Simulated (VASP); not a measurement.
# TiOs (P4/mmm) in VASP: a series of runs

Runs on TiOs. Level: PBEsol. Tasks: electric field gradients.

All numbers are computed with VASP 6.6.1; they aren't measurements. Logs are shortened: lines on timing, memory, paths and dates and some standing lists are left out, and cuts for length are marked.

**1. The cell of the first run**

Symmetry: P4/mmm, No. 123, tetragonal system. The conventional cell has a = 3.080 Å, b = 3.080 Å, c = 3.018 Å, α = 90.00°, β = 90.00°, γ = 90.00°. Ti (site symmetry 4/mmm) has 8 Os at 2.65 Å and 6 Ti at 3.02 to 3.08 Å within 3.5 Å. Os (site symmetry 4/mmm) has 8 Ti at 2.65 Å and 6 Os at 3.02 to 3.08 Å within 3.5 Å.

**2. Electric field gradients, PBEsol (zz strain of -2 %)**

Input file INCAR:

```
SYSTEM = TiOs
ALGO     = Normal         ! electronic algorithm
EDIFF    = 1E-8           ! SCF threshold, eV
ENCUT    = 520            ! plane-wave cutoff, eV
GGA      = PS             ! functional
ISIF     = 2              ! what is computed and relaxed
ISMEAR   = -1             ! smearing method
LASPH    = .True.         ! aspherical terms in the spheres
LCHARG   = .False.        ! write CHGCAR
LEFG     = .True.       
LREAL    = .False.        ! projectors in reciprocal space
LWAVE    = .False.        ! write WAVECAR
NBANDS   = 17             ! bands
NELM     = 60             ! most SCF steps
PREC     = Accurate       ! precision mode
SIGMA    = 0.03           ! smearing width, eV
```

Input file KPOINTS:

```
k-points
0
Gamma
  13 13 13
  0 0 0
```

Input file POSCAR:

```
TiOs
1.0
    3.0800000000      0.0000000000      0.0000000000
    0.0000000000      3.0800000000      0.0000000000
    0.0000000000      0.0000000000      3.0184000000
Ti Os
1 1
Direct
    0.5000000000      0.5000000000      0.5000000000
    0.0000000000      0.0000000000      0.0000000000
```

Potentials or basis: VASP PAW PBE potentials, release 64 (Ti_sv, Os).

Run with:

```
cat potpaw_PBE.64/Ti_sv/POTCAR potpaw_PBE.64/Os/POTCAR > POTCAR
mpirun -np 1 vasp_std > vasp.out
```

OUTCAR:

```text
SYSTEM = TiOs
   EDIFF = 1E-8
   ENCUT = 520
   GGA = PS
   ISIF = 2
   ISMEAR = -1
   LASPH = .True.
   LREAL = .False.
   NELM = 60
   PREC = Accurate

 ion  position               nearest neighbor table
   1  0.500  0.500  0.500-   2 2.65   2 2.65   2 2.65   2 2.65   2 2.65   2 2.65   2 2.65   2 2.65

   2  0.000  0.000  0.000-   1 2.65   1 2.65   1 2.65   1 2.65   1 2.65   1 2.65   1 2.65   1 2.65

  LATTYP: Found a simple tetragonal cell.
 ALAT       =     3.0800000000
 C/A-ratio  =     0.9800000000

  Lattice vectors:

 A1 = (   3.0800000000,   0.0000000000,   0.0000000000)
 A2 = (   0.0000000000,   3.0800000000,   0.0000000000)
 A3 = (   0.0000000000,   0.0000000000,   3.0184000000)

Analysis of symmetry for initial positions (statically):
=====================================================================
 Subroutine PRICEL returns:
 Original cell was already a primitive cell.

 Routine SETGRP: Setting up the symmetry group for a
 simple tetragonal supercell.

 Subroutine GETGRP returns: Found 16 space group operations
 (whereof 16 operations were pure point group operations)
 out of a pool of 16 trial point group operations.

The static configuration has the point symmetry D_4h.

Analysis of symmetry for dynamics (positions and initial velocities):
=====================================================================
 Subroutine PRICEL returns:
 Original cell was already a primitive cell.

 Routine SETGRP: Setting up the symmetry group for a
 simple tetragonal supercell.

 Subroutine GETGRP returns: Found 16 space group operations
 (whereof 16 operations were pure point group operations)
 out of a pool of 16 trial point group operations.

The dynamic configuration has the point symmetry D_4h.

 Subroutine INISYM returns: Found 16 space group operations
 (whereof 16 operations are pure point group operations),
 and found     1 'primitive' translations

----------------------------------------------------------------------------------------

                                     Primitive cell

  volume of cell :      28.6337

  direct lattice vectors                    reciprocal lattice vectors
     3.080000000  0.000000000  0.000000000     0.324675325  0.000000000  0.000000000
     0.000000000  3.080000000  0.000000000     0.000000000  0.324675325  0.000000000
     0.000000000  0.000000000  3.018400000     0.000000000  0.000000000  0.331301352

  length of vectors
     3.080000000  3.080000000  3.018400000     0.324675325  0.324675325  0.331301352

  position of ions in fractional coordinates (direct lattice)
     0.500000000  0.500000000  0.500000000
     0.000000000  0.000000000  0.000000000

  ion indices of the primitive-cell ions
   primitive index   ion index
                 1           1
                 2           2

----------------------------------------------------------------------------------------

 KPOINTS: k-points

Automatic generation of k-mesh.
 Grid dimensions read from file:
 generate k-points for:   13   13   13

 Generating k-lattice:

  Cartesian coordinates                     Fractional coordinates (reciprocal lattice)
     0.024975025  0.000000000  0.000000000     0.076923077  0.000000000  0.000000000
     0.000000000  0.024975025  0.000000000     0.000000000  0.076923077  0.000000000
     0.000000000  0.000000000  0.025484719     0.000000000  0.000000000  0.076923077

  Length of vectors
     0.024975025  0.024975025  0.025484719

  Shift w.r.t. Gamma in fractional coordinates (k-lattice)
     0.000000000  0.000000000  0.000000000

 Subroutine IBZKPT returns following result:
 ===========================================

 Found    196 irreducible k-points:

 Following reciprocal coordinates:
            Coordinates               Weight
  0.000000  0.000000  0.000000      1.000000
  0.076923  0.000000  0.000000      4.000000
  0.153846  0.000000  0.000000      4.000000
  0.230769  0.000000  0.000000      4.000000
  0.307692  0.000000  0.000000      4.000000
  0.384615  0.000000  0.000000      4.000000
[... 16 lines left out ...]
  0.307692  0.307692  0.000000      4.000000
  0.384615  0.307692  0.000000      8.000000
 [... further k-points ...]
   k-points           NKPTS =    196   k-points in BZ     NKDIM =    196   number of bands    NBANDS=     17
   number of dos      NEDOS =    301   number of ions     NIONS =      2
   total plane-waves  NPLWV =  13824
   dimension x,y,z NGX =    24 NGY =   24 NGZ =   24
   dimension x,y,z NGXF=    48 NGYF=   48 NGZF=   48
   ions per type =               1   1
   NGX,Y,Z   is equivalent  to a cutoff of  12.95, 12.95, 13.22 a.u.
   NGXF,Y,Z  is equivalent  to a cutoff of  25.91, 25.91, 26.44 a.u.
 SYSTEM =  TiOs
   PREC   = accura    normal or accurate (medium, high low for compatibility)
   ISTART =      0    job   : 0-new  1-cont  2-samecut
   ICHARG =      2    charge: 1-file 2-atom 10-const
   ISPIN  =      1    spin polarized calculation?
   LNONCOLLINEAR =      F non collinear calculations
   LSORBIT =      F    spin-orbit coupling
   LASPH  =      T    aspherical Exc in radial PAW
   ENCUT  =  520.0 eV  38.22 Ry    6.18 a.u.   5.73  5.73  5.61*2*pi/ulx,y,z
   NELM   =     60;   NELMIN=  2; NELMDL= -5     # of ELM steps
   EDIFF  = 0.1E-07   stopping-criterion for ELM
   LREAL  =      F    real-space projection
   EDIFFG = 0.1E-06   stopping-criterion for IOM
   NSW    =      0    number of steps for IOM
   IBRION =     -1    ionic relax: 0-MD 1-quasi-New 2-CG
   NFREE  =      0    steps in history (QN), initial steepest desc. (CG)
   ISIF   =      2    stress and relaxation
   ISYM   =      2    0-nonsym 1-usesym 2-fastsym
   POTIM  = 0.5000    time-step for ionic-motion
   TEBEG  =    0.0;   TEEND  =   0.0 temperature during run
   PSTRESS=    0.0 pullay stress
   NELECT =      20.0000    total number of electrons
   NUPDOWN=      -1.0000    fix difference up-down
   EMIN   =  10.00;   EMAX   =-10.00  energy-range for DOS
   EFERMI =   0.00;   METHOD = LEGACY
   ISMEAR =    -1;   SIGMA  =   0.03  broadening in eV -4-tet -1-fermi 0-gaus
   EFERMI_NEDOS =   21; number of points for ismear=-14 and -15
   IALGO  =     38    algorithm
   IMIX   =      4    mixing-type and parameters
     AMIX     =   0.40;   BMIX     =  1.00
     AMIX_MAG =   1.60;   BMIX_MAG =  1.00
  volume/ion in A,a.u.               =      14.32        96.62
  Fermi-wavevector in a.u.,A,eV,Ry     =   1.452531  2.744886 28.706203  2.109846
  Thomas-Fermi vector in A             =   2.569902
   LORBIT       =      0    0 simple, 1 ext, 2 COOP (PROOUT), +10 PAW based schemes
   GGA     = PS    functional components
   LHFCALC =     F    Hartree Fock is set to
   AEXX    =    0.0000 exact exchange contribution
   IVDW    =     0    specifies the selected vdW correction
   LEPSILON=     F    determine dielectric tensor
   LRPA    =     F    only Hartree local field effects (RPA)
 non-spin polarized calculation
  energy-cutoff  :      520.00
  volume of cell :       28.63
 maximum number of plane-waves:       784
 NGX is ok and might be reduce to    24
   NGX = 11   NGY = 11   NGZ = 11

 number of electron      20.0000005 magnetization

 Free energy of the ion-electron system (eV)
  ---------------------------------------------------
  ext. energy  EPLUGINS =         0.00000000
  ---------------------------------------------------
  free energy    TOTEN  =       -22.01544353 eV

  energy without entropy =      -22.01428743  energy(sigma->0) =      -22.01486548

 E-fermi :   9.5540     XC(G=0): -13.3362

 val. band max:        9.5142571326   @ k =   0.3846   0.0769   0.4615
 cond. band min:       9.5603490950   @ k =   0.3846   0.0769   0.0769
 fundamental gap:      0.0460919625
 Fermi energy:         9.5540033442

 k-point     1 :       0.0000    0.0000    0.0000
  band No.  band energies     occupation
      1     -47.1986      2.00000
      2     -23.4446      2.00000
      3     -23.4446      2.00000
      4     -23.4245      2.00000
      5       0.8733      2.00000
      6       4.0658      2.00000
[... 9 lines left out ...]
     16      18.4511      0.00000
     17      18.4511      0.00000
[... 441 lines left out ...]
 k-point    24 :       0.3846    0.3077    0.0000
  band No.  band energies     occupation
      1     -47.1623      2.00000
      2     -23.6324      2.00000
      3     -23.5791      2.00000
      4     -23.4044      2.00000
      5       3.8241      2.00000
      6       4.7830      2.00000
[... 9 lines left out ...]
     16      14.2371      0.00000
     17      19.2625      0.00000

 [... further k-points ...]

------------------------ aborting loop because EDIFF is reached ----------------------------------------

  FORCE on cell =-STRESS in cart. coord.  units (eV):
  Direction    XX          YY          ZZ          XY          YZ          ZX
  --------------------------------------------------------------------------------------
  -------------------------------------------------------------------------------------
  Total       -0.3168814     -0.3168814      0.9784970      0.0000000      0.0000000     -0.0000000
  in kB      -17.7308321    -17.7308321     54.7509739      0.0000000      0.0000000     -0.0000000
  external PRESSURE =       6.4297699 kB  Pullay stress =       0.0000000 kB

 VOLUME and BASIS-vectors are now :
 -----------------------------------------------------------------------------
  energy-cutoff  :      520.00
  volume of cell :       28.63
      direct lattice vectors                 reciprocal lattice vectors
     3.080000000  0.000000000  0.000000000     0.324675325  0.000000000  0.000000000
     0.000000000  3.080000000  0.000000000     0.000000000  0.324675325  0.000000000
     0.000000000  0.000000000  3.018400000     0.000000000  0.000000000  0.331301352

 POSITION                                       TOTAL-FORCE (eV/Angst)
 -----------------------------------------------------------------------------------
      1.54000      1.54000      1.50920         0.000000      0.000000      0.000000
      0.00000      0.00000      0.00000         0.000000      0.000000      0.000000
 -----------------------------------------------------------------------------------
    total drift:                                0.000000      0.000000     -0.000000

  FREE ENERGIE OF THE ION-ELECTRON SYSTEM (eV)
  ---------------------------------------------------
  free  energy   TOTEN  =       -22.0154435278 eV

  energy  without entropy=      -22.0142874298  energy(sigma->0) =      -22.01486548

 Electric field gradients (V/A^2)
---------------------------------------------------------------------
 ion       V_xx      V_yy      V_zz      V_xy      V_xz      V_yz
---------------------------------------------------------------------
   1       0.322     0.322    -0.644    -0.000    -0.000    -0.000
   2      27.215    27.215   -54.431     0.000     0.000    -0.000
---------------------------------------------------------------------

 Electric field gradients after diagonalization (V/A^2)
 (convention: |V_zz| > |V_xx| > |V_yy|)
----------------------------------------------------------------------
 ion       V_xx      V_yy      V_zz     asymmetry (V_yy - V_xx)/ V_zz
----------------------------------------------------------------------
   1       0.322     0.322    -0.644       0.000
   2      27.215    27.215   -54.431       0.000
----------------------------------------------------------------------

           NMR quadrupolar parameters

 Cq : quadrupolar parameter    Cq=e*Q*V_zz/h
 eta: asymmetry parameters     (V_yy - V_xx)/ V_zz
 Q  : nuclear electric quadrupole moment in mb (millibarn)
----------------------------------------------------------------------
 ion       Cq(MHz)       eta       Q (mb)
----------------------------------------------------------------------
   1      -0.002       0.000       1.000
   2      -0.132       0.000       1.000
----------------------------------------------------------------------
```

Run time: 40 s. Hardware: 1 thread of Intel Xeon 6975P-C (Granite Rapids), shared host; peak memory 0.22 GiB.

Results:

| Property | Result |
| --- | --- |
| Free energy | -22.0154 eV |
| Pressure | 0.6 GPa |
| Band gap on the k mesh | zero (bands 10 and 11 overlap by 1.15 eV) |
| Largest electric field gradient by atom | Ti -0.6; Os -54.4 V/Å² |

Electric field gradients, principal values (V/Å²):
| atom | least | middle | greatest (by size) |
| --- | --- | --- | --- |
| 1 Ti | 0.322 | 0.322 | -0.644 |
| 2 Os | 27.215 | 27.215 | -54.431 |

Caveat: the cell differs from its parent crystal (zz strain of -2 %); the stress differs along the axes, from -2 to 5 GPa; without QUAD_EFG the Cq values of the log hold for a quadrupole moment of 1 mb, not for the nuclei; the PAW data sets were made with another functional, which shifts forces and pressure a little; spin-orbit coupling is left out, which moves the levels of the heavy elements.

(Part 1 of 2 ends here.)

The gap in the log of VASP goes by the Fermi energy; the results here count the filled bands.